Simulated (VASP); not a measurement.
CrAgO2, 4 atoms in the cell. The structure is trigonal, space group R-3m (No. 166). Conventional cell: a = 2.993 Å, b = 2.993 Å, c = 18.559 Å, α = 90.00°, β = 90.00°, γ = 120.00°. Around Cr (site symmetry -3m) lie 6 O at 1.99 Å. Ag (site symmetry -3m) is surrounded by 2 O at 2.10 Å. O (site symmetry 3m) is surrounded by 3 Cr at 1.99 Å and 1 Ag at 2.10 Å. The cell is a database's computed one.

* Program: VASP 6.6.1
* Task: single point
* Functional: PBE
* Potentials or basis: VASP PAW PBE potentials, release 64 (Cr_pv, Ag, O)
* Cutoff: 520 eV
* k mesh: 6 × 6 × 6
* Occupations: gaussian, width 0.1 eV
* Spin: collinear spin, typed start
* Starting moments: [3.0, 0.0, 0.0, 0.0] μB
* Dipole correction: no
* Further INCAR settings: ALGO = Normal; EDIFF = 1e-06; NBANDS = 30

Potentials or basis: VASP PAW PBE potentials, release 64 (Cr_pv, Ag, O).

Launch:

```console
$ cat potpaw_PBE.64/Cr_pv/POTCAR potpaw_PBE.64/Ag/POTCAR potpaw_PBE.64/O/POTCAR > POTCAR
$ mpirun -np 1 vasp_std > vasp.out
```

Hardware: 1 thread of AMD EPYC 7R43 64-Core Processor (Zen 3) (shared host).

Q: How long does it take, and how much memory?

A: Run time: 9.2 min on 1 thread of AMD EPYC 7R43 64-Core Processor (Zen 3) (shared host), peak memory 0.39 GiB. Counts: scf iterations 17, k points 32.
